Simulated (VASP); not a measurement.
Write the native input for VASP 6.6.1 that does the following.

```yaml
Task: single point
Functional: PBEsol
Potentials_or_basis: VASP PAW PBE potentials, release 64 (La, Ag)
Cutoff: 520 eV
k_mesh: 10 × 10 × 10
Occupations: fermi-dirac, width 0.05 eV
Spin: no spin polarisation
Dipole_correction: no
Further_INCAR_settings: ALGO = Normal; EDIFF = 1e-07; NBANDS = 18
```

The structure of LaAg lies in POSCAR:

```
LaAg
1.0
    3.4161867145      0.0000000000      0.0000000000
    0.0000000000      3.4161867145      0.0000000000
    0.0000000000      0.0000000000      3.4161867145
La Ag
1 1
Direct
    0.5000000000      0.5000000000      0.5000000000
    0.0000000000      0.0000000000      0.0000000000
```

This cell differs from its parent crystal: volume scaled by 0.75.

The input as run:

INCAR

```
SYSTEM = LaAg
PREC     = Accurate       ! precision mode
ENCUT    = 520            ! plane-wave cutoff, eV
EDIFF    = 1E-7           ! SCF threshold, eV
ISMEAR   = -1             ! smearing method
SIGMA    = 0.05           ! smearing width, eV
LREAL    = .False.        ! projectors in reciprocal space
LASPH    = .True.         ! aspherical terms in the spheres
NELM     = 100            ! most SCF steps
ALGO     = Normal         ! electronic algorithm
ISIF     = 2              ! what is computed and relaxed
LWAVE    = .False.        ! write WAVECAR
LCHARG   = .True.         ! write CHGCAR
GGA      = PS             ! functional
LELF     = .True.         ! ELF
LVHAR    = .True.       
NBANDS   = 18             ! bands
```

KPOINTS

```
Automatic mesh
0
Gamma
  10 10 10
  0 0 0
```

Potentials or basis: VASP PAW PBE potentials, release 64 (La, Ag).

Command:

```sh
$ cat potpaw_PBE.64/La/POTCAR potpaw_PBE.64/Ag/POTCAR > POTCAR
$ mpirun -np 1 vasp_std > vasp.out
```

It gave:

```yaml
Pressure: 29.2 GPa
Band_gap_on_the_k_mesh: zero (band 11 reaches 13.22 eV, above the bottom of band 12 at 9.20 eV)
```

Caveat: the PAW data sets were made with another functional, which shifts forces and pressure a little; spin-orbit coupling is left out, which moves the levels of the heavy elements.

Run time: 34 s on 1 thread of AMD EPYC 7R13 Processor (Zen 3), on a shared host, peak memory 0.17 GiB.
